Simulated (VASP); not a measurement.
# Ba (Im-3m) in VASP: further runs

Aim: see how the results for Ba move with the level of theory and the settings. Levels: LDA, PBE. Tasks: single point.

Program: VASP 6.6.1. These are calculated values, not measurements. Logs are shortened: lines on timing, memory, paths and dates and some standing lists are left out, and cuts for length are marked.

## 1. Starting point

The structure is cubic, space group Im-3m (No. 229). The conventional cell has a = 5.013 Å, b = 5.013 Å, c = 5.013 Å, α = 90.00°, β = 90.00°, γ = 90.00°. Ba (site symmetry m-3m) has 8 Ba at 4.34 Å as nearest neighbours.

## 2. Single point, LDA

INCAR reads:

```
SYSTEM = Ba
ALGO = Normal ; EDIFF = 1E-6
ENCUT = 520 ; GGA = CA
ISIF = 2 ; ISMEAR = -1
LASPH = .TRUE. ; LCHARG = .FALSE.
LREAL = .FALSE. ; LWAVE = .FALSE.
NBANDS = 11 ; NELM = 100
PREC = Accurate ; SIGMA = 0.08
```

KPOINTS reads:

```
k-points
0
G
  10 10 10
  0 0 0
```

POSCAR reads:

```
Ba
1.0
   -2.5065000000      2.5065000000      2.5065000000
    2.5065000000     -2.5065000000      2.5065000000
    2.5065000000      2.5065000000     -2.5065000000
Ba
1
Direct
    0.0000000000      0.0000000000      0.0000000000
```

Potentials or basis: VASP PAW LDA potentials, release 64 (Ba_sv).

The run is started by

```console
> cat potpaw_LDA.64/Ba_sv/POTCAR > POTCAR
> mpirun -np 1 vasp_std > vasp.out
```

OUTCAR:

```text
SYSTEM = Ba
   EDIFF = 1E-6
   ENCUT = 520
   GGA = CA
   ISIF = 2
   ISMEAR = -1
   LASPH = .TRUE.
   LREAL = .FALSE.
   NELM = 100
   PREC = Accurate

 ion  position               nearest neighbor table
   1  0.000  0.000  0.000-

  LATTYP: Found a body centered cubic cell.
 ALAT       =     5.0130000000

  Lattice vectors:

 A1 = (  -2.5065000000,   2.5065000000,   2.5065000000)
 A2 = (   2.5065000000,  -2.5065000000,   2.5065000000)
 A3 = (   2.5065000000,   2.5065000000,  -2.5065000000)

Analysis of symmetry for initial positions (statically):
=====================================================================
 Subroutine PRICEL returns:
 Original cell was already a primitive cell.

 Routine SETGRP: Setting up the symmetry group for a
 body centered cubic supercell.

 Subroutine GETGRP returns: Found 48 space group operations
 (whereof 48 operations were pure point group operations)
 out of a pool of 48 trial point group operations.

The static configuration has the point symmetry O_h .

Analysis of symmetry for dynamics (positions and initial velocities):
=====================================================================
 Subroutine PRICEL returns:
 Original cell was already a primitive cell.

 Routine SETGRP: Setting up the symmetry group for a
 body centered cubic supercell.

 Subroutine GETGRP returns: Found 48 space group operations
 (whereof 48 operations were pure point group operations)
 out of a pool of 48 trial point group operations.

The dynamic configuration has the point symmetry O_h .

 Subroutine INISYM returns: Found 48 space group operations
 (whereof 48 operations are pure point group operations),
 and found     1 'primitive' translations

----------------------------------------------------------------------------------------

                                     Primitive cell

  volume of cell :      62.9888

  direct lattice vectors                    reciprocal lattice vectors
    -2.506500000  2.506500000  2.506500000     0.000000000  0.199481348  0.199481348
     2.506500000 -2.506500000  2.506500000     0.199481348  0.000000000  0.199481348
     2.506500000  2.506500000 -2.506500000     0.199481348  0.199481348  0.000000000

  length of vectors
     4.341385349  4.341385349  4.341385349     0.282109228  0.282109228  0.282109228

  position of ions in fractional coordinates (direct lattice)
[... 83 lines left out ...]
   ISIF   =      2    stress and relaxation
   ISYM   =      2    0-nonsym 1-usesym 2-fastsym
   POTIM  = 0.5000    time-step for ionic-motion
   TEBEG  =    0.0;   TEEND  =   0.0 temperature during run
   PSTRESS=    0.0 pullay stress
   NELECT =      10.0000    total number of electrons
   NUPDOWN=      -1.0000    fix difference up-down
   EMIN   =  10.00;   EMAX   =-10.00  energy-range for DOS
   EFERMI =   0.00;   METHOD = LEGACY
   ISMEAR =    -1;   SIGMA  =   0.08  broadening in eV -4-tet -1-fermi 0-gaus
   EFERMI_NEDOS =   21; number of points for ismear=-14 and -15
   IALGO  =     38    algorithm
   IMIX   =      4    mixing-type and parameters
     AMIX     =   0.40;   BMIX     =  1.00
     AMIX_MAG =   1.60;   BMIX_MAG =  1.00
  volume/ion in A,a.u.               =      62.99       425.07
  Fermi-wavevector in a.u.,A,eV,Ry     =   0.886449  1.675146 10.691349  0.785792
  Thomas-Fermi vector in A             =   2.007617
   LORBIT       =      0    0 simple, 1 ext, 2 COOP (PROOUT), +10 PAW based schemes
   GGA     = CA    functional components
   LHFCALC =     F    Hartree Fock is set to
   AEXX    =    0.0000 exact exchange contribution
   IVDW    =     0    specifies the selected vdW correction
   LEPSILON=     F    determine dielectric tensor
   LRPA    =     F    only Hartree local field effects (RPA)
 non-spin polarized calculation
  energy-cutoff  :      520.00
  volume of cell :       62.99
 maximum number of plane-waves:      1721
   NGX = 17   NGY = 17   NGZ = 17

 number of electron      10.0000000 magnetization

 number of electron       9.9999999 magnetization

 Free energy of the ion-electron system (eV)
  ---------------------------------------------------
  ext. energy  EPLUGINS =         0.00000000
  ---------------------------------------------------
  free energy    TOTEN  =        -2.22495173 eV

  energy without entropy =       -2.19735984  energy(sigma->0) =       -2.21115578

 E-fermi :   1.4359     XC(G=0):  -7.6163

 val. band max:        1.4272769462   @ k =  -0.4000  -0.4000   0.1000
 cond. band min:       1.4978832991   @ k =  -0.4000  -0.4000   0.2000
 fundamental gap:      0.0706063529
 Fermi energy:         1.4358546966

 k-point     1 :       0.0000    0.0000    0.0000
  band No.  band energies     occupation
      1     -27.3900      2.00000
      2     -12.3513      2.00000
      3     -12.3513      2.00000
      4     -12.3513      2.00000
      5      -1.3253      2.00000
      6       3.1813      0.00000
      7       3.1813      0.00000
      8       3.1813      0.00000
      9       4.6357      0.00000
     10       4.6357      0.00000
     11       8.4110      0.00000
[... 309 lines left out ...]
 k-point    24 :      -0.3000    0.3000    0.1000
  band No.  band energies     occupation
      1     -27.3576      2.00000
      2     -12.6605      2.00000
      3     -12.4682      2.00000
      4     -12.3886      2.00000
      5       0.1666      2.00000
      6       2.3655      0.00002
      7       2.5489      0.00000
      8       3.8830      0.00000
      9       4.7447      0.00000
     10       5.1281      0.00000
     11       8.1787      0.00000

 [... further k-points ...]

------------------------ aborting loop because EDIFF is reached ----------------------------------------

  FORCE on cell =-STRESS in cart. coord.  units (eV):
  Direction    XX          YY          ZZ          XY          YZ          ZX
  --------------------------------------------------------------------------------------
  -------------------------------------------------------------------------------------
  Total       -0.4902555     -0.4902555     -0.4902555      0.0000000      0.0000000     -0.0000000
  in kB      -12.4700997    -12.4700997    -12.4700997      0.0000000      0.0000000     -0.0000000
  external PRESSURE =     -12.4700997 kB  Pullay stress =       0.0000000 kB

 VOLUME and BASIS-vectors are now :
 -----------------------------------------------------------------------------
  energy-cutoff  :      520.00
  volume of cell :       62.99
      direct lattice vectors                 reciprocal lattice vectors
    -2.506500000  2.506500000  2.506500000     0.000000000  0.199481348  0.199481348
     2.506500000 -2.506500000  2.506500000     0.199481348  0.000000000  0.199481348
     2.506500000  2.506500000 -2.506500000     0.199481348  0.199481348  0.000000000

 POSITION                                       TOTAL-FORCE (eV/Angst)
 -----------------------------------------------------------------------------------
      0.00000      0.00000      0.00000        -0.000000     -0.000000      0.000000
 -----------------------------------------------------------------------------------
    total drift:                               -0.000000      0.000000     -0.000000

  FREE ENERGIE OF THE ION-ELECTRON SYSTEM (eV)
  ---------------------------------------------------
  free  energy   TOTEN  =        -2.2249517301 eV

  energy  without entropy=       -2.1973598378  energy(sigma->0) =       -2.21115578
```

stdout:

```text
POSCAR found type information on POSCAR Ba
 POSCAR found :  1 types and       1 ions
 scaLAPACK will be used
 LDA part: xc-table for (Slater(with rela. corr.)+CA(PZ))
 , standard interpolation
 POSCAR, INCAR and KPOINTS ok, starting setup
 FFT: planning ... GRIDC
 FFT: planning ... GRID_SOFT
 FFT: planning ... GRID
 WAVECAR not read
 entering main loop
```

Run time: 14 s. Hardware: 1 thread of AMD EPYC 9R14 (Zen 4), shared host; peak memory 0.13 GiB.

Results:

```yaml
Free_energy: -2.2250 eV
Pressure: -1.2 GPa
Band_gap_on_the_k_mesh: none (metal or under the smearing width)
```

Levels at points of the mesh, in eV from the Fermi level:
```
           k point  band 1  band 2  band 3  band 4  band 5  band 6  band 7  band 8  band 9  band 10
(0.00, 0.00, 0.00)  -28.83  -13.79  -13.79  -13.79   -2.76    1.75    1.75    1.75    3.20     3.20
(0.50, 0.00, 0.00)  -28.78  -14.26  -13.94  -13.79   -0.92    0.63    1.31    3.13    3.73     5.17
(0.50, 0.50, 0.50)  -28.75  -14.11  -14.11  -14.11   -0.54   -0.54    4.35    4.35    4.35     4.68
```

## 3. Single point, PBE

INCAR reads:

```
SYSTEM = Ba
PREC = Accurate
ENCUT = 520
EDIFF = 1E-6
ISMEAR = -1
SIGMA = 0.08
LREAL = .False.
LASPH = .True.
NELM = 80
ALGO = Normal
ISIF = 2
LWAVE = .False.
LCHARG = .True.
GGA = PE
LELF = .True.
LVHAR = .True.
NBANDS = 17
```

KPOINTS reads:

```
regular mesh
0
Gamma
  8 8 8
  0 0 0
```

POSCAR reads:

```
Ba
1.0
    0.0000000000      5.0130000000      0.0000000000
    0.0000000000      0.0000000000      5.0130000000
    5.0130000000      0.0000000000      0.0000000000
Ba
2
Direct
    0.0000000000      0.0000000000      0.0000000000
    0.5000000000      0.5000000000      0.5000000000
```

Potentials or basis: VASP PAW PBE potentials, release 64 (Ba_sv).

The run is started by

```console
> cat potpaw_PBE.64/Ba_sv/POTCAR > POTCAR
> mpirun -np 1 vasp_std > vasp.out
```

Wall time 43 s (1 thread of AMD EPYC 9R14 (Zen 4), shared host); peak memory 0.23 GiB.

Results (log left out):

```yaml
Free_energy: -3.8438 eV
Pressure: 0.1 GPa
Band_gap_on_the_k_mesh: none (metal or under the smearing width)
```

Levels at points of the mesh, in eV from the Fermi level:
| k point | band 6 | band 7 | band 8 | band 9 | band 10 | band 11 | band 12 | band 13 | band 14 | band 15 |
| --- | --- | --- | --- | --- | --- | --- | --- | --- | --- | --- |
| (0.00, 0.00, 0.00) | -13.84 | -13.84 | -13.84 | -2.76 | -0.55 | -0.55 | 1.82 | 1.82 | 1.82 | 3.23 |
| (0.50, 0.00, 0.00) | -14.00 | -14.00 | -14.00 | -0.91 | -0.91 | 0.74 | 0.74 | 1.87 | 1.87 | 1.87 |
| (0.50, 0.50, 0.00) | -13.99 | -13.84 | -13.84 | -0.90 | -0.90 | 0.68 | 0.68 | 1.24 | 1.24 | 3.19 |
| (0.50, 0.50, 0.50) | -14.07 | -14.07 | -14.07 | 0.51 | 0.51 | 0.51 | 0.51 | 0.51 | 0.51 | 3.80 |

The run has no spin-orbit coupling, so splittings on Ba are missing.
